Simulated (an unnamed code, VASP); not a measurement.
# Cross-check of MoS2 between VASP and the unnamed code, part 2 of 2

Wanted: the spread between two codes on one cell, functional and k mesh. The cell is taken from a series of runs on this material, whose earlier steps may have relaxed, scaled, displaced or heated it; both programs get it as it stands.

VASP 6.6.1 and the unnamed code.

So far. Step 4 (Differences): The largest component of a force difference here is 4 meV/Å. A gap on the mesh is an upper bound, since the band edges may lie between its points.

## Step 5: VASP: single point, LDA, pair 2

Level of this step: LDA, no spin polarisation; plane waves and PAW (Mo_sv, S) (VASP).

With cell and atoms fixed, the geometry can't cause a difference; cores, projectors, grids and the points listed under the comparison can. The cell compared in this pair holds 249.23 Å³, against 245.49 Å³ for the pair before.

Contents of INCAR:

```
SYSTEM = MoS2
PREC = Accurate
ENCUT = 500
EDIFF = 1E-06
NELM = 120
ISMEAR = -1
SIGMA = 0.02
LREAL = .FALSE.
ALGO = Normal
GGA = PW92
NBANDS = 48
LASPH = .TRUE.
LORBIT = 11
LWAVE = .FALSE.
LCHARG = .FALSE.
ISIF = 2
GGA_COMPAT = .FALSE.
EFERMI = MIDGAP
KPAR = 2
```

Contents of POSCAR:

```
MoS2
1.0
    3.1840155185      0.0000000000      0.0000000000
   -1.5920077592      2.7574383250      0.0000000000
    0.0000000000      0.0000000000     28.3873198000
Mo S
3 6
Direct
    0.6666666667      0.3333333333      0.0000000000
    0.3333333334      0.6666666666      0.7893385605
    0.3333333334      0.6666666666      0.2106614395
    0.3333333334      0.6666666666      0.0540000712
    0.6666666667      0.3333333333      0.8433566350
    0.6666666667      0.3333333333      0.2645720839
    0.3333333334      0.6666666666      0.9459999288
    0.6666666667      0.3333333333      0.7354279161
    0.6666666667      0.3333333333      0.1566433650
```

Contents of KPOINTS:

```
Automatic mesh
0
Gamma
12 12 2
0 0 0
```

The projector-augmented-wave data sets are Mo_sv and S (LDA family, release 64).

Run with:

```
> mpirun -np 2 vasp_std
```

Numbers of over 12 decimals in the logs are rounded to 6 here.

Log:

```text
[banner, memory and clock lines left out]
running    2 mpi-ranks, on    1 nodes
[...]
[... a notice as in an earlier step ...]

 LDA part: xc-table for (Slater(with rela. corr.)+PW92), standard interpolation
 POSCAR, INCAR and KPOINTS ok, starting setup
[...]
entering main loop
       N       E                     dE             d eps       ncg     rms          rms(c)
DAV:   1     0.721871572669E+03    0.72187E+03   -0.41564E+04  4176   0.141E+03
DAV:   2    -0.260144996986E+02   -0.74789E+03   -0.72599E+03  4376   0.377E+02
DAV:   3    -0.758736570233E+02   -0.49859E+02   -0.48972E+02  4632   0.860E+01
DAV:   4    -0.776613089128E+02   -0.17877E+01   -0.17785E+01  4640   0.158E+01
[...]
DAV:  22    -0.732084070577E+02   -0.56828E-05   -0.17930E-07  2544   0.916E-04    0.651E-04
DAV:  23    -0.732084097624E+02   -0.27047E-05   -0.11662E-07  2432   0.803E-04    0.570E-04
DAV:  24    -0.732084099638E+02   -0.20137E-06   -0.19147E-08  2304   0.362E-04
   1 F= -.73208410E+02 E0= -.73208410E+02  d E =-.154589E-09
```

Parts of OUTCAR (step 5):

```text
  Total       -5.4760204     -5.4760204     -0.0545809     -0.0000000     -0.0000000      0.0000000
  in kB      -35.2022376    -35.2022376     -0.3508700     -0.0000000     -0.0000000      0.0000000
  external PRESSURE =     -23.5851151 kB  Pullay stress =       0.0000000 kB

 POSITION                                       TOTAL-FORCE (eV/Angst)
 -----------------------------------------------------------------------------------
      1.59201      0.91915      0.00000         0.000000      0.000000      0.000000
      0.00000      1.83829     22.40721        -0.000000     -0.000000     -0.001721
      0.00000      1.83829      5.98011        -0.000000     -0.000000      0.001721
      0.00000      1.83829      1.53292        -0.000000      0.000000     -0.004644
      1.59201      0.91915     23.94063         0.000000      0.000000     -0.005064
      1.59201      0.91915      7.51049         0.000000      0.000000     -0.001632
      0.00000      1.83829     26.85440        -0.000000      0.000000      0.004644
      1.59201      0.91915     20.87683         0.000000      0.000000      0.001632
      1.59201      0.91915      4.44669         0.000000      0.000000      0.005064
 -----------------------------------------------------------------------------------
    total drift:                               -0.000002      0.000001      0.000000

  FREE ENERGIE OF THE ION-ELECTRON SYSTEM (eV)
  ---------------------------------------------------
  free  energy   TOTEN  =       -73.2084099638 eV

  energy  without entropy=      -73.2084099636  energy(sigma->0) =      -73.20840996

[... 1 part as in an earlier step ...]

[... 2 further parts left out ...]
[key lines of the parts left out:]
E-fermi :   3.2766
```

The run ends at a pressure of -2.36 GPa, with forces up to 0.0051 eV/Å.

## Step 6: unnamed code: single point, LDA, pair 2

The same cell, functional (in two slightly different forms), mesh and smearing now go to the unnamed code, which takes its cutoff from its data sets.

The cell is taken from a series of runs on this material, whose earlier steps may have relaxed, scaled, displaced or heated it; both programs get it as it stands.

Contents of input.yaml:

```yaml
crystal:
  lattice:
    - [3.1840155185, 0.0, 0.0]
    - [-1.5920077592, 2.757438325, 0.0]
    - [0.0, 0.0, 28.3873198]
  atoms:
    - { symbol: Mo, position: [0.6666666667, 0.3333333333, 0.0] }
    - { symbol: Mo, position: [0.3333333333, 0.6666666667, 0.7893385605] }
    - { symbol: Mo, position: [0.3333333333, 0.6666666667, 0.2106614395] }
    - { symbol: S, position: [0.3333333333, 0.6666666667, 0.0540000712] }
    - { symbol: S, position: [0.6666666667, 0.3333333333, 0.843356635] }
    - { symbol: S, position: [0.6666666667, 0.3333333333, 0.2645720839] }
    - { symbol: S, position: [0.3333333333, 0.6666666667, 0.9459999288] }
    - { symbol: S, position: [0.6666666667, 0.3333333333, 0.7354279161] }
    - { symbol: S, position: [0.6666666667, 0.3333333333, 0.156643365] }
kpoints:
  mp_grid: { grid: [12, 12, 2] }
  band_path:
    path:
      - [0.0, 0.0, 0.0]
      - [0.5, 0.0, 0.0]
      - [0.33333333, 0.33333333, 0.0]
      - [0.0, 0.0, 0.5]
      - [0.5, 0.0, 0.5]
      - [0.33333333, 0.33333333, 0.5]
    npoints: 1
hamiltonian:
  xc: lda
  pseudopotentials: { kind: paw, paw: { folder: soft_1 }, xc_functional: pbe }
scf:
  occupations: { method: fermi_dirac, width: 0.02 }
  n_extra_bands: 7
output:
  eigenvalues: true
  forces: true
  stress: true
```

Run with:

```
> dft run input.yaml --threads 3 --pin off --max-ram 92160MiB --backend cuda --events-out ev --progress --plain --runs-dir out --devices 1 --max-vram 13GiB
```

Log:

```text
[...]
GPUs: using 1 of 1 available (devices: 1).
[...]
GPU FFT provider: cuFFT
GPU libraries: cuBLAS 13.8.2, cuFFT 12.4.0, cuSOLVER 12.3.4
Crystal: 9 atoms, lattice volume = 249.233 Å³
Basis set: ecut = 420 eV, 4895 PW (Γ)
Bands: 46, of which v1, the nominal top of the filled ones, is band 39 counted from 1 (38 counted from 0)
Symmetry: 12 space group operations
[...]
k-point 0: bands = [... 35 lower, 3.4147, 4.0839, 4.7328, 5.0482, 6.9696, 6.9696, 6.9900, 6.9900, ... 3 higher]
  k-point 1: bands = [... 35 lower, 3.4147, 4.0839, 4.7328, 5.0482, 6.9696, 6.9696, 6.9900, 6.9900, ... 3 higher]
  k-point 2: bands = [... 35 lower, 3.5966, 4.0676, 4.6080, 4.8218, 6.8549, 6.8713, 6.8877, 7.0712, ... 3 higher]
  k-point 37: bands = [... 35 lower, 2.3169, 4.0830, 4.1572, 4.2269, 5.7922, 5.7948, 5.7951, 6.8782, ... 3 higher]
[key lines of the parts left out:]
SCF converged after 12 iterations
Free energy (F): -19754.526440 eV
Fermi energy:    5.403144 eV
P = ⅓ Tr σ = -2.3353 GPa (-23.353 kbar)
```

Elapsed: 17 s, on 1 × NVIDIA H100 80GB HBM3 (shared by up to 6 runs) with 3 threads of AMD EPYC 7R13 (Zen 3), shared host; peak memory 0.93 GiB.

## Step 7: Comparison

Compared:

```tsv
quantity	unnamed code	VASP	difference
pressure (GPa)	-2.34	-2.36	+0.02
gap on the k mesh (eV)	0.744	0.758	-0.014
```

The largest component of a force difference here is 4 meV/Å. A gap on the mesh is an upper bound, since the band edges may lie between its points.

## Step 8: VASP: single point, LDA, pair 3

A single point takes one fixed geometry, so differences don't come from the geometry; what else differs is listed under the comparison. The cell compared in this pair holds 251.73 Å³, against 249.23 Å³ for the pair before.

INCAR is that of step 5.

Contents of POSCAR:

```
MoS2
1.0
    3.1999355961      0.0000000000      0.0000000000
   -1.5999677980      2.7712255167      0.0000000000
    0.0000000000      0.0000000000     28.3873198000
Mo S
3 6
Direct
    0.6666666667      0.3333333333      0.0000000000
    0.3333333334      0.6666666666      0.7896892233
    0.3333333334      0.6666666666      0.2103107767
    0.3333333334      0.6666666666      0.0538184033
    0.6666666667      0.3333333333      0.8435222009
    0.6666666667      0.3333333333      0.2640358208
    0.3333333334      0.6666666666      0.9461815967
    0.6666666667      0.3333333333      0.7359641792
    0.6666666667      0.3333333333      0.1564777991
```

KPOINTS is that of step 5.

Run with:

```
> mpirun -np 2 vasp_std
```

Log:

```text
[... set-up lines as in an earlier step ...]
 entering main loop
       N       E                     dE             d eps       ncg     rms          rms(c)
DAV:   1     0.712504806306E+03    0.71250E+03   -0.41434E+04  4216   0.141E+03
DAV:   2    -0.266039731403E+02   -0.73911E+03   -0.71675E+03  4368   0.375E+02
DAV:   3    -0.758196085405E+02   -0.49216E+02   -0.48309E+02  4608   0.853E+01
DAV:   4    -0.776543727553E+02   -0.18348E+01   -0.18250E+01  4704   0.159E+01
[...]
DAV:  22    -0.731479136673E+02   -0.72026E-05   -0.26825E-07  2632   0.102E-03    0.447E-04
DAV:  23    -0.731479151530E+02   -0.14857E-05   -0.49952E-08  2408   0.513E-04    0.463E-04
DAV:  24    -0.731479153624E+02   -0.20932E-06   -0.14908E-08  2328   0.318E-04
   1 F= -.73147915E+02 E0= -.73147915E+02  d E =-.167092E-08
```

Hardware: 2 MPI ranks of AMD EPYC 7R43 (Zen 3), shared host.

OUTCAR, selected parts (step 8):

```text
  Total       -6.8071472     -6.8071472     -0.0641800     -0.0000000     -0.0000000     -0.0000000
  in kB      -43.3249656    -43.3249656     -0.4084817     -0.0000000     -0.0000000     -0.0000000
  external PRESSURE =     -29.0194710 kB  Pullay stress =       0.0000000 kB

 POSITION                                       TOTAL-FORCE (eV/Angst)
 -----------------------------------------------------------------------------------
      1.59997      0.92374      0.00000         0.000000     -0.000000      0.000000
      0.00000      1.84748     22.41716         0.000000      0.000000     -0.001576
      0.00000      1.84748      5.97016         0.000000      0.000000      0.001576
      0.00000      1.84748      1.52776        -0.000000     -0.000000     -0.005440
      1.59997      0.92374     23.94533        -0.000000     -0.000000     -0.003849
      1.59997      0.92374      7.49527        -0.000000     -0.000000     -0.001352
      0.00000      1.84748     26.85956        -0.000000     -0.000000      0.005440
      1.59997      0.92374     20.89205        -0.000000     -0.000000      0.001352
      1.59997      0.92374      4.44199        -0.000000     -0.000000      0.003849
 -----------------------------------------------------------------------------------
    total drift:                               -0.000002      0.000001      0.000000

  FREE ENERGIE OF THE ION-ELECTRON SYSTEM (eV)
  ---------------------------------------------------
  free  energy   TOTEN  =       -73.1479153624 eV

  energy  without entropy=      -73.1479153607  energy(sigma->0) =      -73.14791536

[... 1 part as in an earlier step ...]

[... 2 further parts left out ...]
[key lines of the parts left out:]
E-fermi :   3.1777
```

The run ends at a pressure of -2.90 GPa, with forces up to 0.0054 eV/Å.

## Step 9: unnamed code: single point, LDA, pair 3

The same cell, functional (in two slightly different forms), mesh and smearing now go to the unnamed code, which takes its cutoff from its data sets.

The cell is taken from a series of runs on this material, whose earlier steps may have relaxed, scaled, displaced or heated it; both programs get it as it stands.

input.yaml, the sections that differ from step 6:

```yaml
crystal:
  lattice:
    - [3.1999355961, 0.0, 0.0]
    - [-1.599967798, 2.7712255167, 0.0]
    - [0.0, 0.0, 28.3873198]
  atoms:
    - { symbol: Mo, position: [0.6666666667, 0.3333333333, 0.0] }
    - { symbol: Mo, position: [0.3333333333, 0.6666666667, 0.7896892233] }
    - { symbol: Mo, position: [0.3333333333, 0.6666666667, 0.2103107767] }
    - { symbol: S, position: [0.3333333333, 0.6666666667, 0.0538184033] }
    - { symbol: S, position: [0.6666666667, 0.3333333333, 0.8435222009] }
    - { symbol: S, position: [0.6666666667, 0.3333333333, 0.2640358208] }
    - { symbol: S, position: [0.3333333333, 0.6666666667, 0.9461815967] }
    - { symbol: S, position: [0.6666666667, 0.3333333333, 0.7359641792] }
    - { symbol: S, position: [0.6666666667, 0.3333333333, 0.1564777991] }
output:
  eigenvalues: true
  forces: true
  stress: true
  write_density: true
  write_potential: true
  elf: true
  volumetric_format: npy
# kpoints, hamiltonian, scf: as in step 6
```

Run with:

```
> dft run input.yaml --threads 3 --pin off --max-ram 92160MiB --backend cuda --events-out ev --progress --plain --runs-dir out --devices 1 --max-vram 13GiB
```

Log:

```text
[...]
GPUs: using 1 of 1 available (devices: 1).
[...]
GPU FFT provider: cuFFT
GPU libraries: cuBLAS 13.8.2, cuFFT 12.4.0, cuSOLVER 12.3.4
Crystal: 9 atoms, lattice volume = 251.731 Å³
Basis set: ecut = 420 eV, 4967 PW (Γ)
Bands: 46, of which v1, the nominal top of the filled ones, is band 39 counted from 1 (38 counted from 0)
Symmetry: 12 space group operations
[...]
k-point 0: bands = [... 35 lower, 3.3664, 4.0389, 4.6715, 4.9762, 6.8269, 6.8269, 6.8470, 6.8470, ... 3 higher]
  k-point 1: bands = [... 35 lower, 3.3664, 4.0389, 4.6715, 4.9762, 6.8269, 6.8269, 6.8470, 6.8470, ... 3 higher]
  k-point 2: bands = [... 35 lower, 3.5298, 4.0170, 4.5380, 4.7418, 6.7139, 6.7312, 6.7490, 6.9455, ... 3 higher]
  k-point 37: bands = [... 35 lower, 2.2500, 3.9680, 4.0398, 4.1073, 5.6203, 5.6223, 5.6225, 6.8010, ... 3 higher]
[key lines of the parts left out:]
SCF converged after 11 iterations
Free energy (F): -19754.465233 eV
Fermi energy:    5.281024 eV
P = ⅓ Tr σ = -2.8797 GPa (-28.797 kbar)
```

Elapsed: 12 s, on 1 × NVIDIA H100 80GB HBM3 (shared by up to 6 runs) with 3 threads of AMD EPYC 7R13 (Zen 3), shared host; peak memory 1.1 GiB.

## Step 10: Side by side

Both answers:

```tsv
quantity	unnamed code	VASP	difference
pressure (GPa)	-2.88	-2.90	+0.02
gap on the k mesh (eV)	0.644	0.657	-0.013
```

The largest component of a force difference here is 4 meV/Å. A gap on the mesh is an upper bound, since the band edges may lie between its points.

## Step 11: Results

```
difference in gap on the k mesh (single point, LDA, pair 1) : -0.014 eV
difference in gap on the k mesh (single point, LDA, pair 2) : -0.014 eV
difference in gap on the k mesh (single point, LDA, pair 3) : -0.013 eV
```

In words: The difference in gap on the k mesh is -0.014 eV (single point, LDA, pair 2), within the 0.08 eV picked in this series as the mark of a large difference. 4 further pairs of this series are not shown here. How closely two codes agree says nothing of how well the functional describes the real material.

[Lines on the potential files, build, host, timing and source positions are cut from VASP's logs without a mark.]

[Logs are printed without paths, hosts, clocks, repeated set-up lines and the standing remarks that a program may print on its own settings, such as how far it seeks lower states.]

[Hosts, paths, dates, database ids (printed as entryN), source tags and the programs' standing remarks are cut or masked in the printed files.]

[VASP runs that did not converge can be left out without a line of their own.]
